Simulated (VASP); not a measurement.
SrBrF (strained database structure), PBE single-point calculation: the unnamed code's output and VASP's

```yaml
crystal:
  lattice:
    - [4.21770, 0.00000, 0.00000]
    - [0.00000, 4.21770, 0.00000]
    - [0.00000, 0.00000, 7.28520]
  atoms:
    - { symbol: Sr, position: [0.00000, 0.50000, 0.81474] }
    - { symbol: Sr, position: [0.50000, 0.00000, 0.18526] }
    - { symbol: Br, position: [0.50000, 0.00000, 0.64862] }
    - { symbol: Br, position: [0.00000, 0.50000, 0.35138] }
    - { symbol: F, position: [0.50000, 0.50000, 0.00000] }
    - { symbol: F, position: [0.00000, 0.00000, 0.00000] }
```

The unnamed code printed

```
SCF 1 converged in 6 iterations: F = -14284.356222 eV  dr2 = 1.13e-8
  greatest PAW one-centre occupation: 0.987 electrons in one spin orbital (limit 2), on the Sr atom at site 1 (counted from 0), in its partial waves of l = 0
NSCF: frozen V_eff on 6 k-points
SCF converged after 6 iterations
Free energy (F): -14284.356222 eV
Harris-Foulkes:  -14284.356222 eV  (|F-HF|=1.18e-8)
Internal energy: -14284.356222 eV  (E = F + TS)
E sigma→0 (E₀):  -14284.356222 eV
Fermi energy:    7.718726 eV
--- Per-component energies (eV) ---
  E_band       = -246.288215
  E_kinetic    = 1175.124965
  E_local      = -3258.876302  (includes V_loc(G=0)·N_el)
  E_nonlocal   = 691.707917
  E_hartree    = 1061.947242
  E_xc         = -1039.614190
  E_vxc        = -741.442170  (∫ρ·V_xc dr)
  E_paw        = -10283.597730  (= ΣΔE_a)
  E_vpaw       = -236.700519  (= ΣTr[D̂ρ^β])
  E_aug_tail   = 0.004121  (compensation charges beyond the density's cutoff)
  E_ewald      = -2631.052244
  E_smearing   = -0.000000  (= −TS)
  E_closure    = 0.000000  (closes the sum)
  Σ components = -14284.356222   (vs F -14284.356222, Δ=0.00e0)
--- Forces (eV/Å), atoms counted from 1 ---
  atom   1  Sr     0.00000000     0.00000000    -0.09491901
  atom   2  Sr    -0.00000000     0.00000000     0.09491901
  atom   3  Br     0.00000000     0.00000000    -0.08377917
  atom   4  Br    -0.00000000     0.00000000     0.08377917
  atom   5  F     -0.00000000     0.00000000     0.00000000
  atom   6  F      0.00000000     0.00000000    -0.00000000
  max |Σ_I F_I| component: 1.39e-17 eV/Å
--- Stress (GPa, compression-positive) ---
        2.062029       0.000000      -0.000000
        0.000000       2.062029       0.000000
       -0.000000       0.000000       2.319068
  P = ⅓ Tr σ = 2.1477 GPa (21.477 kbar)
--- Band table (eV; the first three rows and the last of 30) ---
  k-point 0: bands = ["-27.5522", "-27.5090", "-16.5327", "-16.2277", "-9.6079", "-9.6079", "-9.5303", "-9.5143", "-9.4802", "-9.4802", "-7.7602", "-7.4238", "1.5573", "1.6153", "1.6153", "1.8953", "2.5426", "2.5426", "3.5105", "4.1038", "4.1038", "4.9916", "5.0888", "5.0888", "10.3274", "10.3453", "11.2018", "12.0311", "12.1164"]
  k-point 1: bands = ["-27.5520", "-27.5092", "-16.5328", "-16.2277", "-9.6106", "-9.6066", "-9.6066", "-9.4817", "-9.4817", "-9.4341", "-7.7591", "-7.4183", "1.5072", "1.6153", "1.6153", "1.8941", "2.5294", "2.5294", "3.6509", "4.1413", "4.1413", "4.7348", "5.0686", "5.0686", "10.5158", "10.8191", "11.6680", "11.6906", "12.1728"]
  k-point 2: bands = ["-27.5518", "-27.5094", "-16.5328", "-16.2277", "-9.6468", "-9.6051", "-9.6051", "-9.4831", "-9.4831", "-9.3979", "-7.7580", "-7.4127", "1.4590", "1.6151", "1.6151", "1.8928", "2.5168", "2.5168", "3.8851", "4.1801", "4.1801", "4.3945", "5.0467", "5.0467", "10.9632", "11.1100", "11.5345", "12.2448", "12.2585"]
  k-point 29: bands = ["-27.5080", "-27.5080", "-16.4938", "-16.4938", "-9.6268", "-9.6268", "-9.6191", "-9.6191", "-9.3428", "-9.3428", "-7.5191", "-7.5191", "1.3185", "1.3185", "2.1964", "2.1964", "2.5707", "2.5707", "3.1353", "3.1353", "4.3486", "4.3486", "4.4462", "4.4462", "12.4555", "12.4555", "12.7646", "12.7646", "13.4402"]
```

Each program uses its own PAW datasets. VASP's cell holds 48 valence electrons and the unnamed code's 48. The unnamed code's stress includes a Pulay correction; VASP's doesn't.

What does VASP give for the same cell and level of theory?

gap between bands v and c 5.23 eV; least direct gap 5.23 eV; pressure 2.3 GPa; largest force 0.14 eV/Å.

From OUTCAR

```
k-points           NKPTS =     30   k-points in BZ     NKDIM =     30   number of bands    NBANDS=     33

   NELECT =      48.0000    total number of electrons

   dimension x,y,z NGX =    32 NGY =   32 NGZ =   54
   dimension x,y,z NGXF=    64 NGYF=   64 NGZF=  108

  energy-cutoff  :      520.00
  volume of cell :      129.60
      direct lattice vectors                 reciprocal lattice vectors
     4.217704545  0.000000000  0.000000000     0.237095792  0.000000000  0.000000000
     0.000000000  4.217704545  0.000000000     0.000000000  0.237095792  0.000000000
     0.000000000  0.000000000  7.285200697     0.000000000  0.000000000  0.137264578

 k-points in reciprocal lattice and weights: KPOINTS created by Atomic Simulation Env
   0.00000000  0.00000000  0.00000000       0.007
   0.16666667  0.00000000  0.00000000       0.028
   0.33333333  0.00000000  0.00000000       0.028
   0.50000000  0.00000000  0.00000000       0.014
   0.16666667  0.16666667  0.00000000       0.028
   0.33333333  0.16666667  0.00000000       0.056
   0.50000000  0.16666667  0.00000000       0.028
   0.33333333  0.33333333  0.00000000       0.028
   ...

 E-fermi :   1.2184

 k-point     1 :       0.0000    0.0000    0.0000
  band No.  band energies     occupation
      1     -31.9288      2.00000
      2     -31.8857      2.00000
      3     -20.8422      2.00000
      4     -20.5333      2.00000
      5     -13.9793      2.00000
      6     -13.9793      2.00000
      7     -13.9043      2.00000
      8     -13.8829      2.00000
      9     -13.8529      2.00000
     10     -13.8529      2.00000
     11     -12.0829      2.00000
     12     -11.7419      2.00000
     13      -2.7494      2.00000
     14      -2.6944      2.00000
     15      -2.6944      2.00000
     16      -2.4101      2.00000
     17      -1.7597      2.00000
     18      -1.7597      2.00000
     19      -0.8075      2.00000
     20      -0.2134      2.00000
     21      -0.2134      2.00000
     22       0.6750      2.00000
     23       0.7720      2.00000
     24       0.7720      2.00000
     25       6.0060      0.00000
     26       6.0281      0.00000
     27       6.8753      0.00000
     28       7.7174      0.00000
     29       7.7792      0.00000
     30       8.4164      0.00000
     31       8.7033      0.00000
     32       8.8596      0.00000
     33       9.8252      0.00000

 k-point     2 :       0.1667    0.0000    0.0000
  band No.  band energies     occupation
      1     -31.9231      2.00000
      2     -31.8857      2.00000
      3     -20.8361      2.00000
      4     -20.5700      2.00000
      5     -14.0196      2.00000
      6     -14.0013      2.00000
      7     -13.9657      2.00000
      8     -13.8770      2.00000
      9     -13.8560      2.00000
     10     -13.7583      2.00000
     11     -12.0300      2.00000
     12     -11.7140      2.00000
     13      -2.7282      2.00000
     14      -2.6552      2.00000
     15      -2.6488      2.00000
     16      -2.4054      2.00000
     17      -1.8488      2.00000
     18      -1.8296      2.00000
     19      -0.6968      2.00000
     20      -0.4179      2.00000
     21      -0.1801      2.00000
     22       0.4196      2.00000
     23       0.6676      2.00000
     24       0.6902      2.00000
     25       6.5111      0.00000
     26       6.6447      0.00000
     27       7.0451      0.00000
     28       7.7594      0.00000
     29       8.0220      0.00000
     30       8.1921      0.00000
     31       8.2972      0.00000
     32       8.3768      0.00000
     33       9.4424      0.00000

 k-point     3 :       0.3333    0.0000    0.0000
  band No.  band energies     occupation
      1     -31.9095      2.00000
      2     -31.8879      2.00000
      3     -20.8099      2.00000
      4     -20.6582      2.00000
      5     -14.0558      2.00000
      6     -14.0132      2.00000
      7     -13.9321      2.00000
      8     -13.9032      2.00000
      9     -13.8685      2.00000
     10     -13.7732      2.00000
     11     -11.8853      2.00000
     12     -11.6803      2.00000
     13      -2.6659      2.00000
     14      -2.5278      2.00000
     15      -2.5178      2.00000
     16      -2.4414      2.00000
     17      -2.0672      2.00000
     18      -1.9869      2.00000
     19      -0.7720      2.00000
     20      -0.7085      2.00000
     21      -0.0647      2.00000
     22       0.2239      2.00000
     23       0.4202      2.00000
     24       0.6256      2.00000
     25       7.2030      0.00000
     26       7.2069      0.00000
     27       7.3401      0.00000
     28       7.5847      0.00000
     29       7.8375      0.00000
     30       8.1149      0.00000
     31       8.6365      0.00000
     32       8.7293      0.00000
     33       8.7764      0.00000

 ...

  Total        1.8441788      1.8441788      1.9920315      0.0000000      0.0000000      0.0000000
  in kB       22.7992090     22.7992090     24.6270824      0.0000000      0.0000000      0.0000000
  external PRESSURE =      23.4085001 kB  Pullay stress =       0.0000000 kB

 POSITION                                       TOTAL-FORCE (eV/Angst)
 -----------------------------------------------------------------------------------
      0.00000      2.10885      5.93556        -0.000000      0.000000     -0.140412
      2.10885      0.00000      1.34964        -0.000000      0.000000      0.140412
      2.10885      0.00000      4.72533        -0.000000      0.000000     -0.090594
      0.00000      2.10885      2.55987         0.000000      0.000000      0.090594
      2.10885      2.10885      0.00000         0.000000      0.000000      0.000000
      0.00000      0.00000      0.00000        -0.000000     -0.000000      0.000000
 -----------------------------------------------------------------------------------
    total drift:                                0.000000     -0.000000     -0.000000

  FREE ENERGIE OF THE ION-ELECTRON SYSTEM (eV)
  ---------------------------------------------------
  free  energy   TOTEN  =       -28.5467876698 eV

  energy  without entropy=      -28.5467876698  energy(sigma->0) =      -28.54678767
```

The PBE single point behind this (6 atoms in its input) took 2 min of wall time on one MPI rank of Intel Xeon Platinum 8488C. The command was `mpirun -np 1 vasp_std`. The host was shared with other jobs, which can slow a run.
